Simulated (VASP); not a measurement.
# TlSn (P4/mmm) in VASP: a series of runs

TlSn is run at these levels: PBEsol; tasks: single point.

All numbers are computed with VASP 6.6.1; they aren't measurements. Logs are shortened: lines on timing, memory, paths and dates and some standing lists are left out, and cuts for length are marked.

## 1. The cell of the first run

The structure is tetragonal, space group P4/mmm (No. 123). Conventional cell: a = 3.723 Å, b = 3.723 Å, c = 4.506 Å, α = 90.00°, β = 90.00°, γ = 90.00°. Tl (site symmetry 4/mmm) has 8 Sn at 3.47 Å and 6 Tl at 3.72 to 4.51 Å within 4.6 Å. Sn (site symmetry 4/mmm) has 8 Tl at 3.47 Å and 6 Sn at 3.72 to 4.51 Å within 4.6 Å.

## 2. Single point, PBEsol (strain +0.030 along x and y, +0.030 along z)

Input file INCAR:

```
ALGO = Fast ; EDIFF = 1E-7
ENCUT = 520 ; GGA = PS
ISIF = 2 ; ISMEAR = 0
LASPH = T ; LCHARG = F
LREAL = F ; LWAVE = F
NBANDS = 20 ; NELM = 100
PREC = Accurate ; SIGMA = 0.15
```

Input file KPOINTS:

```
k-points
0
Gamma
  14 14 12
```

Input file POSCAR:

```
TlSn
1.0
    3.7231717614      0.0000000000      0.0000000000
    0.0000000000      3.7231717614      0.0000000000
    0.0000000000      0.0000000000      4.5062500000
Tl Sn
1 1
Direct
    0.0000000000      0.0000000000      0.0000000000
    0.5000000000      0.5000000000      0.5000000000
```

Potentials or basis: VASP PAW PBE potentials, release 64 (Tl_d, Sn_d).

On the command line:

```
$ cat potpaw_PBE.64/Tl_d/POTCAR potpaw_PBE.64/Sn_d/POTCAR > POTCAR
$ mpirun -np 1 vasp_std > vasp.out
```

OUTCAR:

```text
EDIFF = 1E-7
   ENCUT = 520
   GGA = PS
   ISIF = 2
   ISMEAR = 0
   LASPH = T
   LREAL = F
   NELM = 100
   PREC = Accurate

 ion  position               nearest neighbor table
   1  0.000  0.000  0.000-   2 3.47   2 3.47   2 3.47   2 3.47   2 3.47   2 3.47   2 3.47   2 3.47

   2  0.500  0.500  0.500-   1 3.47   1 3.47   1 3.47   1 3.47   1 3.47   1 3.47   1 3.47   1 3.47

  LATTYP: Found a simple tetragonal cell.
 ALAT       =     3.7231717614
 C/A-ratio  =     1.2103255742

  Lattice vectors:

 A1 = (   3.7231717614,   0.0000000000,   0.0000000000)
 A2 = (   0.0000000000,   3.7231717614,   0.0000000000)
 A3 = (   0.0000000000,   0.0000000000,   4.5062500000)

Analysis of symmetry for initial positions (statically):
=====================================================================
 Subroutine PRICEL returns:
 Original cell was already a primitive cell.

 Routine SETGRP: Setting up the symmetry group for a
 simple tetragonal supercell.

 Subroutine GETGRP returns: Found 16 space group operations
 (whereof 16 operations were pure point group operations)
 out of a pool of 16 trial point group operations.

The static configuration has the point symmetry D_4h.

Analysis of symmetry for dynamics (positions and initial velocities):
=====================================================================
 Subroutine PRICEL returns:
 Original cell was already a primitive cell.

 Routine SETGRP: Setting up the symmetry group for a
 simple tetragonal supercell.

 Subroutine GETGRP returns: Found 16 space group operations
 (whereof 16 operations were pure point group operations)
 out of a pool of 16 trial point group operations.

The dynamic configuration has the point symmetry D_4h.

 Subroutine INISYM returns: Found 16 space group operations
 (whereof 16 operations are pure point group operations),
 and found     1 'primitive' translations

----------------------------------------------------------------------------------------

                                     Primitive cell

  volume of cell :      62.4657

  direct lattice vectors                    reciprocal lattice vectors
     3.723171761  0.000000000  0.000000000     0.268588200  0.000000000  0.000000000
     0.000000000  3.723171761  0.000000000     0.000000000  0.268588200  0.000000000
     0.000000000  0.000000000  4.506250000     0.000000000  0.000000000  0.221914008

  length of vectors
     3.723171761  3.723171761  4.506250000     0.268588200  0.268588200  0.221914008

  position of ions in fractional coordinates (direct lattice)
     0.000000000  0.000000000  0.000000000
     0.500000000  0.500000000  0.500000000

  ion indices of the primitive-cell ions
   primitive index   ion index
                 1           1
                 2           2

----------------------------------------------------------------------------------------

 KPOINTS: k-points

Automatic generation of k-mesh.
 Grid dimensions read from file:
 generate k-points for:   14   14   12

 Generating k-lattice:

  Cartesian coordinates                     Fractional coordinates (reciprocal lattice)
     0.019184871  0.000000000  0.000000000     0.071428571  0.000000000  0.000000000
     0.000000000  0.019184871  0.000000000     0.000000000  0.071428571  0.000000000
     0.000000000  0.000000000  0.018492834     0.000000000  0.000000000  0.083333333

  Length of vectors
     0.019184871  0.019184871  0.018492834

  Shift w.r.t. Gamma in fractional coordinates (k-lattice)
     0.000000000  0.000000000  0.000000000

 Subroutine IBZKPT returns following result:
 ===========================================

 Found    252 irreducible k-points:

 Following reciprocal coordinates:
            Coordinates               Weight
  0.000000  0.000000  0.000000      1.000000
  0.071429  0.000000  0.000000      4.000000
  0.142857  0.000000  0.000000      4.000000
  0.214286  0.000000  0.000000      4.000000
  0.285714  0.000000  0.000000      4.000000
  0.357143  0.000000  0.000000      4.000000
[... 16 lines left out ...]
  0.285714  0.214286  0.000000      8.000000
  0.357143  0.214286  0.000000      8.000000
 [... further k-points ...]
   k-points           NKPTS =    252   k-points in BZ     NKDIM =    252   number of bands    NBANDS=     20
   number of dos      NEDOS =    301   number of ions     NIONS =      2
   total plane-waves  NPLWV =  28224
   dimension x,y,z NGX =    28 NGY =   28 NGZ =   36
   dimension x,y,z NGXF=    56 NGYF=   56 NGZF=   72
   ions per type =               1   1
   NGX,Y,Z   is equivalent  to a cutoff of  12.50, 12.50, 13.28 a.u.
   NGXF,Y,Z  is equivalent  to a cutoff of  25.00, 25.00, 26.56 a.u.
 SYSTEM =  unknown system
   PREC   = accura    normal or accurate (medium, high low for compatibility)
   ISTART =      0    job   : 0-new  1-cont  2-samecut
   ICHARG =      2    charge: 1-file 2-atom 10-const
   ISPIN  =      1    spin polarized calculation?
   LNONCOLLINEAR =      F non collinear calculations
   LSORBIT =      F    spin-orbit coupling
   LASPH  =      T    aspherical Exc in radial PAW
   ENCUT  =  520.0 eV  38.22 Ry    6.18 a.u.   6.92  6.92  8.38*2*pi/ulx,y,z
   NELM   =    100;   NELMIN=  2; NELMDL= -5     # of ELM steps
   EDIFF  = 0.1E-06   stopping-criterion for ELM
   LREAL  =      F    real-space projection
   EDIFFG = 0.1E-05   stopping-criterion for IOM
   NSW    =      0    number of steps for IOM
   IBRION =     -1    ionic relax: 0-MD 1-quasi-New 2-CG
   NFREE  =      0    steps in history (QN), initial steepest desc. (CG)
   ISIF   =      2    stress and relaxation
   ISYM   =      2    0-nonsym 1-usesym 2-fastsym
   POTIM  = 0.5000    time-step for ionic-motion
   TEBEG  =    0.0;   TEEND  =   0.0 temperature during run
   PSTRESS=    0.0 pullay stress
   NELECT =      27.0000    total number of electrons
   NUPDOWN=      -1.0000    fix difference up-down
   EMIN   =  10.00;   EMAX   =-10.00  energy-range for DOS
   EFERMI =   0.00;   METHOD = LEGACY
   ISMEAR =     0;   SIGMA  =   0.15  broadening in eV -4-tet -1-fermi 0-gaus
   EFERMI_NEDOS =   21; number of points for ismear=-14 and -15
   IALGO  =     68    algorithm
   IMIX   =      4    mixing-type and parameters
     AMIX     =   0.40;   BMIX     =  1.00
     AMIX_MAG =   1.60;   BMIX_MAG =  1.00
  volume/ion in A,a.u.               =      31.23       210.77
  Fermi-wavevector in a.u.,A,eV,Ry     =   1.237796  2.339095 20.846003  1.532138
  Thomas-Fermi vector in A             =   2.372348
   LORBIT       =      0    0 simple, 1 ext, 2 COOP (PROOUT), +10 PAW based schemes
   GGA     = PS    functional components
   LHFCALC =     F    Hartree Fock is set to
   AEXX    =    0.0000 exact exchange contribution
   IVDW    =     0    specifies the selected vdW correction
   LEPSILON=     F    determine dielectric tensor
   LRPA    =     F    only Hartree local field effects (RPA)
 non-spin polarized calculation
 RMM-DIIS sequential band-by-band and
 Gauss-broadening in eV      SIGMA  =   0.15
  energy-cutoff  :      520.00
  volume of cell :       62.47
 maximum number of plane-waves:      1704
 NGX is ok and might be reduce to    28
   NGX = 13   NGY = 13   NGZ = 17

 number of electron      27.0000016 magnetization

 Free energy of the ion-electron system (eV)
  ---------------------------------------------------
  ext. energy  EPLUGINS =         0.00000000
  ---------------------------------------------------
  free energy    TOTEN  =        -6.68937606 eV

  energy without entropy =       -6.67865932  energy(sigma->0) =       -6.68401769

 E-fermi :   5.8937     XC(G=0):  -9.9025

 val. band max:        5.8916146955   @ k =   0.5000   0.3571   0.3333
 cond. band min:       5.9132844358   @ k =   0.5000   0.5000   0.5000
 fundamental gap:      0.0216697404
 Fermi energy:         5.8936561549

 k-point     1 :       0.0000    0.0000    0.0000
  band No.  band energies     occupation
      1     -15.5171      2.00000
      2     -15.4953      2.00000
      3     -15.4735      2.00000
      4     -15.4735      2.00000
      5     -15.4630      2.00000
      6      -5.4818      2.00000
[... 12 lines left out ...]
     19      14.3177      0.00000
     20      14.3177      0.00000

 k-point     2 :       0.0714    0.0000    0.0000
  band No.  band energies     occupation
      1     -15.5151      2.00000
      2     -15.4945      2.00000
      3     -15.4744      2.00000
      4     -15.4734      2.00000
      5     -15.4638      2.00000
      6      -5.4731      2.00000
[... 12 lines left out ...]
     19      13.8103      0.00000
     20      14.2859      0.00000

 k-point     3 :       0.1429    0.0000    0.0000
  band No.  band energies     occupation
      1     -15.5104      2.00000
      2     -15.4913      2.00000
      3     -15.4768      2.00000
      4     -15.4731      2.00000
      5     -15.4659      2.00000
      6      -5.4520      2.00000
[... 12 lines left out ...]
     19      13.4127      0.00000
     20      14.1451      0.00000

 k-point     4 :       0.2143    0.0000    0.0000
  band No.  band energies     occupation
      1     -15.5058      2.00000
      2     -15.4845      2.00000
      3     -15.4803      2.00000
      4     -15.4727      2.00000
      5     -15.4690      2.00000
      6      -5.4305      2.00000
[... 12 lines left out ...]
     19      13.7933      0.00000
     20      14.9344      0.00000

 k-point     5 :       0.2857    0.0000    0.0000
  band No.  band energies     occupation
      1     -15.5031      2.00000
      2     -15.4841      2.00000
      3     -15.4746      2.00000
      4     -15.4724      2.00000
      5     -15.4722      2.00000
      6      -5.4157      2.00000
[... 12 lines left out ...]
     19      13.2024      0.00000
     20      15.8780      0.00000
[... 353 lines left out ...]
      6      -5.3533      2.00000
[... 12 lines left out ...]
     19      14.4422      0.00000
     20      15.9669      0.00000

 k-point    22 :       0.2143    0.2143    0.0000
  band No.  band energies     occupation
      1     -15.4850      2.00000
      2     -15.4833      2.00000
      3     -15.4798      2.00000
      4     -15.4793      2.00000
      5     -15.4757      2.00000
      6      -5.3322      2.00000
[... 12 lines left out ...]
     19      14.3392      0.00000
     20      14.7989      0.00000

 k-point    23 :       0.2857    0.2143    0.0000
  band No.  band energies     occupation
      1     -15.4836      2.00000
      2     -15.4833      2.00000
      3     -15.4796      2.00000
      4     -15.4792      2.00000
      5     -15.4723      2.00000
      6      -5.3153      2.00000
[... 12 lines left out ...]
     19      14.1981      0.00000
     20      14.7001      0.00000

 k-point    24 :       0.3571    0.2143    0.0000
  band No.  band energies     occupation
      1     -15.4871      2.00000
      2     -15.4833      2.00000
      3     -15.4827      2.00000
      4     -15.4789      2.00000
      5     -15.4613      2.00000
      6      -5.3382      2.00000
[... 12 lines left out ...]
     19      14.3276      0.00000
     20      14.9297      0.00000

 [... further k-points ...]

------------------------ aborting loop because EDIFF is reached ----------------------------------------

  FORCE on cell =-STRESS in cart. coord.  units (eV):
  Direction    XX          YY          ZZ          XY          YZ          ZX
  --------------------------------------------------------------------------------------
  -------------------------------------------------------------------------------------
  Total       -1.8049707     -1.8049707     -1.4773505      0.0000000      0.0000000      0.0000000
  in kB      -46.2955579    -46.2955579    -37.8924511      0.0000000      0.0000000      0.0000000
  external PRESSURE =     -43.4945223 kB  Pullay stress =       0.0000000 kB

 VOLUME and BASIS-vectors are now :
 -----------------------------------------------------------------------------
  energy-cutoff  :      520.00
  volume of cell :       62.47
      direct lattice vectors                 reciprocal lattice vectors
     3.723171761  0.000000000  0.000000000     0.268588200  0.000000000  0.000000000
     0.000000000  3.723171761  0.000000000     0.000000000  0.268588200  0.000000000
     0.000000000  0.000000000  4.506250000     0.000000000  0.000000000  0.221914008

 POSITION                                       TOTAL-FORCE (eV/Angst)
 -----------------------------------------------------------------------------------
      0.00000      0.00000      0.00000         0.000000      0.000000      0.000000
      1.86159      1.86159      2.25312         0.000000      0.000000      0.000000
 -----------------------------------------------------------------------------------
    total drift:                                0.000000      0.000000      0.000000

  FREE ENERGIE OF THE ION-ELECTRON SYSTEM (eV)
  ---------------------------------------------------
  free  energy   TOTEN  =        -6.6893760600 eV

  energy  without entropy=       -6.6786593186  energy(sigma->0) =       -6.68401769
```

It took 94 s on 1 thread of Intel Xeon 6975P-C (Granite Rapids), shared host; peak memory 0.41 GiB.

Results:

```yaml
Free_energy: -6.6894 eV
Pressure: -4.3 GPa
Band_gap_on_the_k_mesh: zero (an odd number of electrons rules out a gap without spin polarisation)
```

Levels at points of the mesh, in eV from the Fermi level:
```csv
k point,band 12,band 13,band 14,band 15,band 16,band 17
"(0.00, 0.00, 0.00)",-3.24,-1.35,1.59,1.59,5.02,5.86
"(0.50, 0.00, 0.00)",-6.68,0.97,1.43,1.63,2.45,3.88
"(0.50, 0.50, 0.00)",-4.60,-2.76,-2.76,2.24,4.21,4.21
"(0.00, 0.00, 0.50)",-7.58,3.07,3.18,3.18,3.92,4.73
"(0.50, 0.00, 0.50)",-5.54,-3.37,-3.13,4.05,6.49,6.62
"(0.50, 0.50, 0.50)",-4.08,-0.87,-0.87,0.02,0.02,0.20
```

Caveat: the cell differs from its parent crystal (strain +0.030 along x and y, +0.030 along z); the cell stands under tension; the PAW data sets were made with another functional, which shifts forces and pressure a little; spin-orbit coupling is left out, which moves the levels of the heavy elements.

(Continued in part 2 of 2.)
